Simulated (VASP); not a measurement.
# SrCo2P2: cell size against the level of theory, part 3 of 9

How close do the usual functionals, with and without dispersion, come to the cell of SrCo2P2? The start is a cell from a database of measured crystal structures.

VASP 6.6.1, plane waves and PAW; the level of theory is named at each step.

Still holding for the runs below: A U on the itinerant d states of such a compound is hard to justify; it moves the bands at the Fermi level and favours large moments.

So far. Step 2 (Magnetic order: ferromagnetic): The run ends ferromagnetic with a largest moment of 0.60 μB, and the mesh shows no gap. Step 3 (Magnetic order: antiferromagnetic within the cell): The energy lies +3.2 meV an atom from the first pattern. The run ends antiferromagnetic with a largest moment of 1.07 μB, and the mesh shows no gap.

### Step 4. Magnetic order: antiferromagnetic, q = (0, 0, 1/2)

Level of this step: LDA, DFT+U (Co d 4 eV), spin-polarised from an antiferromagnetic start; plane waves and PAW (Sr_sv, Co, P) (VASP).

System of this step: SrCo2P2. It takes space group I4/mmm (No. 139, tetragonal). Conventional cell: a = 3.794 Å, b = 3.794 Å, c = 11.610 Å, α = 90.00°, β = 90.00°, γ = 90.00°. Nearest to Sr lie 8 P at 3.18 Å and 8 Co at 3.47 Å. Co has 4 P at 2.24 Å and 4 Co at 2.68 Å and 4 Sr at 3.47 Å nearest. P has 4 Co at 2.24 Å and 4 Sr at 3.18 Å nearest. Farther neighbours are not listed.

Next, a pattern with opposite moments, which needs a doubled cell; q is given in the reciprocal vectors of the primitive cell.

INCAR

```
SYSTEM = SrCo2P2
PREC = Accurate
ENCUT = 400
EDIFF = 1E-06
NELM = 100
ISMEAR = -1
SIGMA = 0.05
LREAL = .FALSE.
ALGO = Normal
GGA = CA
NBANDS = 53
ISPIN = 2
MAGMOM = 0 0 2 -2 2 -2 0 0 0 0
LDAU = .TRUE.
LDAUTYPE = 2
LDAUL = -1 2 -1
LDAUU = 0 4 0
LDAUJ = 0 0 0
LDAUPRINT = 1
LASPH = .TRUE.
LMAXMIX = 4
LORBIT = 11
LWAVE = .FALSE.
LCHARG = .FALSE.
KPAR = 8
ISIF = 2
```

POSCAR

```
SrCo2P2
1.0
    0.0000000000     -3.7940000000      0.0000000000
   -3.7940000000      0.0000000000      0.0000000000
    3.7940000000     -3.7940000000    -11.6100000000
Sr Co P
2 4 4
Direct
    0.0000000000      0.0000000000      0.0000000000
    0.0000000000      0.0000000000      0.5000000000
    0.7500000000      0.7500000000      0.2500000000
    0.7500000000      0.7500000000      0.7500000000
    0.2500000000      0.2500000000      0.2500000000
    0.2500000000      0.2500000000      0.7500000000
    0.3525000000      0.6475000000      0.1475000000
    0.3525000000      0.6475000000      0.6475000000
    0.6475000000      0.3525000000      0.3525000000
    0.6475000000      0.3525000000      0.8525000000
```

KPOINTS

```
Automatic mesh
0
Gamma
6 6 6
0 0 0
```

The projector-augmented-wave data sets are Sr_sv, Co and P (PBE family, release 64).

The run is started by

```console
$ mpirun -np 8 vasp_std
```

Output:

```text
[banner, memory and clock lines left out]
running    8 mpi-ranks, on    1 nodes
 distrk:  each k-point on    1 cores,    8 groups
 distr:  one band on    1 cores,    1 groups

 POSCAR found type information on POSCAR SrCoP
 POSCAR found :  3 types and      10 ions
 [... a notice as in an earlier step ...]

 [... a notice as in an earlier step ...]

 LDA part: xc-table for (Slater(with rela. corr.)+CA(PZ))
 , standard interpolation
 POSCAR, INCAR and KPOINTS ok, starting setup
 FFT: planning ... GRIDC
 FFT: planning ... GRID_SOFT
 FFT: planning ... GRID
 WAVECAR not read
 entering main loop
       N       E                     dE             d eps       ncg     rms          rms(c)
DAV:   1     0.591916812465E+03    0.59192E+03   -0.27506E+04  8480   0.123E+03
DAV:   2     0.634938374959E+01   -0.58557E+03   -0.55731E+03  8560   0.333E+02
DAV:   3    -0.562027103907E+02   -0.62552E+02   -0.59502E+02  9860   0.125E+02
DAV:   4    -0.605948497400E+02   -0.43921E+01   -0.43452E+01 13003   0.276E+01
DAV:   5    -0.608472218851E+02   -0.25237E+00   -0.25193E+00 13942   0.608E+00    0.414E+01
DAV:   6    -0.732923366458E+02   -0.12445E+02   -0.13417E+02 11294   0.121E+02    0.443E+01
DAV:   7    -0.548762825813E+02    0.18416E+02   -0.90224E+01 10658   0.102E+02    0.158E+01
DAV:   8    -0.558587044030E+02   -0.98242E+00   -0.10157E+01 11672   0.127E+01    0.115E+01
DAV:   9    -0.555516498554E+02    0.30705E+00   -0.16015E+00 13363   0.100E+01    0.581E+00
DAV:  10    -0.557129212357E+02   -0.16127E+00   -0.26812E-01 11274   0.256E+00    0.322E+00
DAV:  11    -0.558142939202E+02   -0.10137E+00   -0.98626E-02 11102   0.209E+00    0.777E-01
DAV:  12    -0.558189995011E+02   -0.47056E-02   -0.29870E-02 13182   0.140E+00    0.453E-01
DAV:  13    -0.558212371533E+02   -0.22377E-02   -0.75650E-03 12816   0.728E-01    0.213E-01
DAV:  14    -0.558218208536E+02   -0.58370E-03   -0.13551E-03 12982   0.244E-01    0.116E-01
DAV:  15    -0.558220476851E+02   -0.22683E-03   -0.24998E-04 12248   0.102E-01    0.682E-02
DAV:  16    -0.558221420900E+02   -0.94405E-04   -0.88164E-05 11576   0.629E-02    0.300E-02
DAV:  17    -0.558221642544E+02   -0.22164E-04   -0.36504E-05  9912   0.443E-02    0.177E-02
DAV:  18    -0.558221717095E+02   -0.74552E-05   -0.11686E-05  9968   0.238E-02    0.882E-03
DAV:  19    -0.558221739712E+02   -0.22616E-05   -0.46469E-06  8136   0.157E-02    0.589E-03
DAV:  20    -0.558221742553E+02   -0.28417E-06   -0.14010E-06  5960   0.871E-03
   1 F= -.55822174E+02 E0= -.55798471E+02  d E =-.474058E-01  mag=     0.0000
```

It took 2.4 min on 8 MPI ranks of Intel Xeon Platinum 8259CL at 2.50GHz (Skylake/Cascade Lake), shared host; peak memory 3.7 GiB.

From OUTCAR (step 4):

```text
  LATTYP: Found a simple tetragonal cell.
 ALAT       =     3.7940000000
 C/A-ratio  =     3.0600948867

The static configuration has the point symmetry D_4h.

 Found     40 irreducible k-points:

   k-points           NKPTS =     40   k-points in BZ     NKDIM =     40   number of bands    NBANDS=     53

   dimension x,y,z NGX =    28 NGY =   28 NGZ =   84
   dimension x,y,z NGXF=    56 NGYF=   56 NGZF=  168

   ENCUT  =  400.0 eV  29.40 Ry    5.42 a.u.   6.19  6.19 20.86*2*pi/ulx,y,z

   NELECT =      76.0000    total number of electrons

atom =   3  type =  2  l = 2

 onsite density matrix

spin component  1

  0.8692 -0.0000  0.0000 -0.0000  0.0000
 -0.0000  0.8039  0.0000 -0.0000 -0.0000
  0.0000  0.0000  0.8214 -0.0000  0.0000
 -0.0000 -0.0000 -0.0000  0.8039 -0.0000
  0.0000 -0.0000  0.0000 -0.0000  0.8147

spin component  2

  0.4517 -0.0000 -0.0000  0.0000 -0.0000
 -0.0000  0.7879 -0.0000 -0.0000  0.0000
 -0.0000 -0.0000  0.7401 -0.0000  0.0000
  0.0000 -0.0000 -0.0000  0.7879 -0.0000
 -0.0000  0.0000  0.0000 -0.0000  0.7917

 occupancies and eigenvectors

  o =  0.4517  v =  0.0000  0.0000  0.0000  0.0000  0.0000  1.0000  0.0000  0.0000  0.0000  0.0000      0.0000  0.0000  0.0000  0.0000  0.0000  0.0000  0.0000  0.0000  0.0000  0.0000
  o =  0.7401  v =  0.0000  0.0000  0.0000  0.0000  0.0000  0.0000  0.0000 -1.0000  0.0000  0.0000      0.0000  0.0000  0.0000  0.0000  0.0000  0.0000  0.0000  0.0000  0.0000  0.0000
  o =  0.7879  v =  0.0000  0.0000  0.0000  0.0000  0.0000  0.0000 -0.9976 -0.0000 -0.0689  0.0000      0.0000  0.0000  0.0000  0.0000  0.0000  0.0000  0.0000  0.0000  0.0000  0.0000
  o =  0.7879  v =  0.0000  0.0000  0.0000  0.0000  0.0000  0.0000  0.0689 -0.0000 -0.9976  0.0000      0.0000  0.0000  0.0000  0.0000  0.0000  0.0000  0.0000  0.0000  0.0000  0.0000
  o =  0.7917  v =  0.0000  0.0000  0.0000  0.0000  0.0000  0.0000 -0.0000 -0.0000 -0.0000 -1.0000      0.0000  0.0000  0.0000  0.0000  0.0000  0.0000  0.0000  0.0000  0.0000  0.0000
  o =  0.8039  v =  0.0000  0.0287 -0.0000  0.9996  0.0000  0.0000  0.0000  0.0000  0.0000  0.0000      0.0000  0.0000  0.0000  0.0000  0.0000  0.0000  0.0000  0.0000  0.0000  0.0000
  o =  0.8039  v =  0.0000  0.9996  0.0000 -0.0287  0.0000  0.0000  0.0000  0.0000  0.0000  0.0000      0.0000  0.0000  0.0000  0.0000  0.0000  0.0000  0.0000  0.0000  0.0000  0.0000
  o =  0.8147  v =  0.0000  0.0000  0.0000  0.0000 -1.0000  0.0000  0.0000  0.0000  0.0000  0.0000      0.0000  0.0000  0.0000  0.0000  0.0000  0.0000  0.0000  0.0000  0.0000  0.0000
  o =  0.8214  v =  0.0000 -0.0000  1.0000  0.0000  0.0000  0.0000  0.0000  0.0000  0.0000  0.0000      0.0000  0.0000  0.0000  0.0000  0.0000  0.0000  0.0000  0.0000  0.0000  0.0000
  o =  0.8692  v =  1.0000  0.0000  0.0000  0.0000  0.0000  0.0000  0.0000  0.0000  0.0000  0.0000      0.0000  0.0000  0.0000  0.0000  0.0000  0.0000  0.0000  0.0000  0.0000  0.0000

atom =   4  type =  2  l = 2

 onsite density matrix

spin component  1

  0.4517 -0.0000 -0.0000  0.0000  0.0000
 -0.0000  0.7879  0.0000  0.0000  0.0000
 -0.0000  0.0000  0.7401  0.0000 -0.0000
  0.0000  0.0000  0.0000  0.7879 -0.0000
  0.0000  0.0000 -0.0000 -0.0000  0.7917

spin component  2

  0.8692  0.0000  0.0000 -0.0000  0.0000
  0.0000  0.8039 -0.0000  0.0000  0.0000
  0.0000 -0.0000  0.8214  0.0000 -0.0000
 -0.0000  0.0000  0.0000  0.8039  0.0000
  0.0000  0.0000 -0.0000  0.0000  0.8147

 occupancies and eigenvectors

  o =  0.4517  v =  1.0000  0.0000  0.0000  0.0000  0.0000  0.0000  0.0000  0.0000  0.0000  0.0000      0.0000  0.0000  0.0000  0.0000  0.0000  0.0000  0.0000  0.0000  0.0000  0.0000
  o =  0.7401  v =  0.0000 -0.0000 -1.0000 -0.0000  0.0000  0.0000  0.0000  0.0000  0.0000  0.0000      0.0000  0.0000  0.0000  0.0000  0.0000  0.0000  0.0000  0.0000  0.0000  0.0000
  o =  0.7879  v =  0.0000  0.3435 -0.0000  0.9391 -0.0000  0.0000  0.0000  0.0000  0.0000  0.0000      0.0000  0.0000  0.0000  0.0000  0.0000  0.0000  0.0000  0.0000  0.0000  0.0000
  o =  0.7879  v =  0.0000  0.9391 -0.0000 -0.3435  0.0000  0.0000  0.0000  0.0000  0.0000  0.0000      0.0000  0.0000  0.0000  0.0000  0.0000  0.0000  0.0000  0.0000  0.0000  0.0000
  o =  0.7917  v =  0.0000  0.0000 -0.0000 -0.0000 -1.0000  0.0000  0.0000  0.0000  0.0000  0.0000      0.0000  0.0000  0.0000  0.0000  0.0000  0.0000  0.0000  0.0000  0.0000  0.0000
  o =  0.8039  v =  0.0000  0.0000  0.0000  0.0000  0.0000  0.0000  0.9992 -0.0000  0.0389 -0.0000      0.0000  0.0000  0.0000  0.0000  0.0000  0.0000  0.0000  0.0000  0.0000  0.0000
  o =  0.8039  v =  0.0000  0.0000  0.0000  0.0000  0.0000  0.0000 -0.0389  0.0000  0.9992 -0.0000      0.0000  0.0000  0.0000  0.0000  0.0000  0.0000  0.0000  0.0000  0.0000  0.0000
  o =  0.8147  v =  0.0000  0.0000  0.0000  0.0000  0.0000  0.0000  0.0000  0.0000  0.0000  1.0000      0.0000  0.0000  0.0000  0.0000  0.0000  0.0000  0.0000  0.0000  0.0000  0.0000
  o =  0.8214  v =  0.0000  0.0000  0.0000  0.0000  0.0000  0.0000 -0.0000 -1.0000  0.0000  0.0000      0.0000  0.0000  0.0000  0.0000  0.0000  0.0000  0.0000  0.0000  0.0000  0.0000
  o =  0.8692  v =  0.0000  0.0000  0.0000  0.0000  0.0000  1.0000  0.0000  0.0000  0.0000  0.0000      0.0000  0.0000  0.0000  0.0000  0.0000  0.0000  0.0000  0.0000  0.0000  0.0000

atom =   5  type =  2  l = 2

 onsite density matrix

spin component  1

[...]
o =  0.7879  v =  0.0000  0.9325  0.0000 -0.3611  0.0000  0.0000  0.0000  0.0000  0.0000  0.0000      0.0000  0.0000  0.0000  0.0000  0.0000  0.0000  0.0000  0.0000  0.0000  0.0000
  o =  0.7917  v =  0.0000  0.0000  0.0000 -0.0000 -1.0000  0.0000  0.0000  0.0000  0.0000  0.0000      0.0000  0.0000  0.0000  0.0000  0.0000  0.0000  0.0000  0.0000  0.0000  0.0000
  o =  0.8039  v =  0.0000  0.0000  0.0000  0.0000  0.0000  0.0000 -0.3932  0.0000 -0.9195  0.0000      0.0000  0.0000  0.0000  0.0000  0.0000  0.0000  0.0000  0.0000  0.0000  0.0000
  o =  0.8039  v =  0.0000  0.0000  0.0000  0.0000  0.0000  0.0000 -0.9195 -0.0000  0.3932  0.0000      0.0000  0.0000  0.0000  0.0000  0.0000  0.0000  0.0000  0.0000  0.0000  0.0000
  o =  0.8147  v =  0.0000  0.0000  0.0000  0.0000  0.0000  0.0000  0.0000  0.0000 -0.0000  1.0000      0.0000  0.0000  0.0000  0.0000  0.0000  0.0000  0.0000  0.0000  0.0000  0.0000
  o =  0.8214  v =  0.0000  0.0000  0.0000  0.0000  0.0000  0.0000  0.0000 -1.0000 -0.0000  0.0000      0.0000  0.0000  0.0000  0.0000  0.0000  0.0000  0.0000  0.0000  0.0000  0.0000
  o =  0.8692  v =  0.0000  0.0000  0.0000  0.0000  0.0000  1.0000  0.0000  0.0000  0.0000  0.0000      0.0000  0.0000  0.0000  0.0000  0.0000  0.0000  0.0000  0.0000  0.0000  0.0000

 E-fermi :   6.5355

 spin component 1
 k-point     1 :       0.0000    0.0000    0.0000
  band No.  band energies     occupation
    ...
     33       5.8646      1.00000
     34       5.8646      1.00000
     35       6.0407      0.99995
     36       6.2160      0.99833
     37       6.2160      0.99833
     38       6.7058      0.03211
     39       7.4703      0.00000
     40       7.9604      0.00000
     41       8.0433      0.00000
     42       8.7120      0.00000
    ...

 k-point     2 :       0.1667    0.0000    0.0000
  band No.  band energies     occupation
    ...
     33       5.4840      1.00000
     34       5.7712      1.00000
     35       6.0805      0.99989
     36       6.2303      0.99777
     37       6.3117      0.98875
     38       6.9737      0.00016
     39       7.0023      0.00009
     40       7.9889      0.00000
     41       8.1173      0.00000
     42       8.4415      0.00000
    ...

 k-point     3 :       0.3333    0.0000   -0.0000
  band No.  band energies     occupation
    ...
     32       5.0986      1.00000
     33       5.2605      1.00000
     34       5.4935      1.00000
     35       5.7621      1.00000
     36       5.8249      1.00000
     37       6.6046      0.20078
     38       6.9230      0.00043
     39       7.2248      0.00000
     40       7.6596      0.00000
     41       7.7867      0.00000
    ...

 k-point     4 :       0.5000    0.0000   -0.0000
  band No.  band energies     occupation
    ...
     32       4.9850      1.00000
     33       5.3454      1.00000
     34       5.3454      1.00000
     35       5.4432      1.00000
     36       5.4432      1.00000
     37       7.1622      0.00000
     38       7.1622      0.00000
     39       7.3714      0.00000
     40       7.3714      0.00000
     41       7.4660      0.00000
    ...

  Total      -11.8652161    -11.8652161    -14.4249571      0.0000000     -0.0000000      0.0000000
  in kB     -113.7520839   -113.7520839   -138.2923765      0.0000000     -0.0000000      0.0000000
  external PRESSURE =    -121.9321815 kB  Pullay stress =       0.0000000 kB

  energy-cutoff  :      400.00
  volume of cell :      167.12
      direct lattice vectors                 reciprocal lattice vectors
     0.000000000 -3.794000000  0.000000000     0.000000000 -0.263574064  0.086132644
    -3.794000000  0.000000000  0.000000000    -0.263574064  0.000000000 -0.086132644
     3.794000000 -3.794000000-11.610000000     0.000000000  0.000000000 -0.086132644

 POSITION                                       TOTAL-FORCE (eV/Angst)
 -----------------------------------------------------------------------------------
      0.00000      0.00000      0.00000         0.000000     -0.000000      0.000000
      1.89700     -1.89700     -5.80500         0.000000     -0.000000      0.000000
     -1.89700     -3.79400     -2.90250         0.000000      0.000000      0.000000
      0.00000     -5.69100     -8.70750         0.000000      0.000000      0.000000
      0.00000     -1.89700     -2.90250        -0.000000     -0.000000      0.000000
      1.89700     -3.79400     -8.70750        -0.000000     -0.000000      0.000000
     -1.89700     -1.89700     -1.71248         0.000000     -0.000000     -1.810830
      0.00000     -3.79400     -7.51748         0.000000     -0.000000     -1.810830
      0.00000     -3.79400     -4.09252        -0.000000      0.000000      1.810830
      1.89700     -5.69100     -9.89752        -0.000000      0.000000      1.810830
 -----------------------------------------------------------------------------------
    total drift:                               -0.000000     -0.000000     -0.000000

  FREE ENERGIE OF THE ION-ELECTRON SYSTEM (eV)
  ---------------------------------------------------
  free  energy   TOTEN  =       -55.8221742553 eV

  energy  without entropy=      -55.7747684107  energy(sigma->0) =      -55.79847133

 total charge
# of ion       s       p       d       tot
------------------------------------------
    1        2.006   5.717   0.255   7.977
    2        2.006   5.717   0.255   7.977
    3        0.429   0.522   7.634   8.585
    4        0.429   0.522   7.634   8.585
    5        0.429   0.522   7.634   8.585
    6        0.429   0.522   7.634   8.585
    7        1.026   1.430   0.000   2.455
    8        1.026   1.430   0.000   2.455
    9        1.026   1.430   0.000   2.455
   10        1.026   1.430   0.000   2.455
--------------------------------------------------
tot          9.830  19.240  31.047  60.117

 magnetization (x)
# of ion       s       p       d       tot
------------------------------------------
    1        0.000   0.000   0.000   0.000
    2        0.000   0.000   0.000   0.000
    3        0.004  -0.013   0.555   0.545
    4       -0.004   0.013  -0.555  -0.545
    5        0.004  -0.013   0.555   0.545
    6       -0.004   0.013  -0.555  -0.545
    7       -0.000  -0.011   0.000  -0.012
    8        0.000   0.011   0.000   0.012
    9       -0.000  -0.011   0.000  -0.012
   10        0.000   0.011   0.000   0.012
--------------------------------------------------
tot          0.000   0.000   0.000   0.000

[... 1 part as in an earlier step ...]

[... 6 further parts left out ...]
```

At this level the cell is under a tension of 12.2 GPa, so at these settings it is away from equilibrium.

This step gave:

```yaml
electrons: 76
bands: 53
irreducible_k_points: 40
free_energy_toten: -55.8222 eV
energy_at_zero_smearing: -55.7985 eV
fermi_energy: 6.535 eV
pressure: -12.19 GPa
```

Spin moment in the PAW sphere by atom:

```tsv
atom	spin moment in the PAW sphere (μB)
Sr1	0.000
Sr2	0.000
Co3	0.545
Co4	-0.545
Co5	0.545
Co6	-0.545
P7	-0.012
P8	0.012
P9	-0.012
P10	0.012
```

Force by atom:

```tsv
atom	x (eV/Å)	y (eV/Å)	z (eV/Å)	size
Sr1	0.00	0.00	0.00	0.00
Sr2	0.00	0.00	0.00	0.00
Co3	0.00	0.00	0.00	0.00
Co4	0.00	0.00	0.00	0.00
Co5	0.00	0.00	0.00	0.00
Co6	0.00	0.00	0.00	0.00
P7	0.00	0.00	-1.81	1.81
P8	0.00	0.00	-1.81	1.81
P9	0.00	0.00	1.81	1.81
P10	0.00	0.00	1.81	1.81
```

The energy lies +1.0 meV an atom from the first pattern. The run ends antiferromagnetic with a largest moment of 0.55 μB, and the mesh shows no gap.

(Continued in part 4 of 9.)

[Lines on the potential files, build, host, timing and source positions are cut from VASP's logs without a mark.]

[Logs are printed without paths, hosts, clocks, repeated set-up lines and the standing remarks that a program may print on its own settings, such as how far it seeks lower states.]

[Hosts, paths, dates, database ids (printed as entryN), source tags and the programs' standing remarks are cut or masked in the printed files.]

[A measured line is paired with the nearest computed mode of its activity, which favours agreement.]

[In band tables of VASP the shares of atoms and orbitals are scaled to a sum of 1 inside the atoms' spheres.]
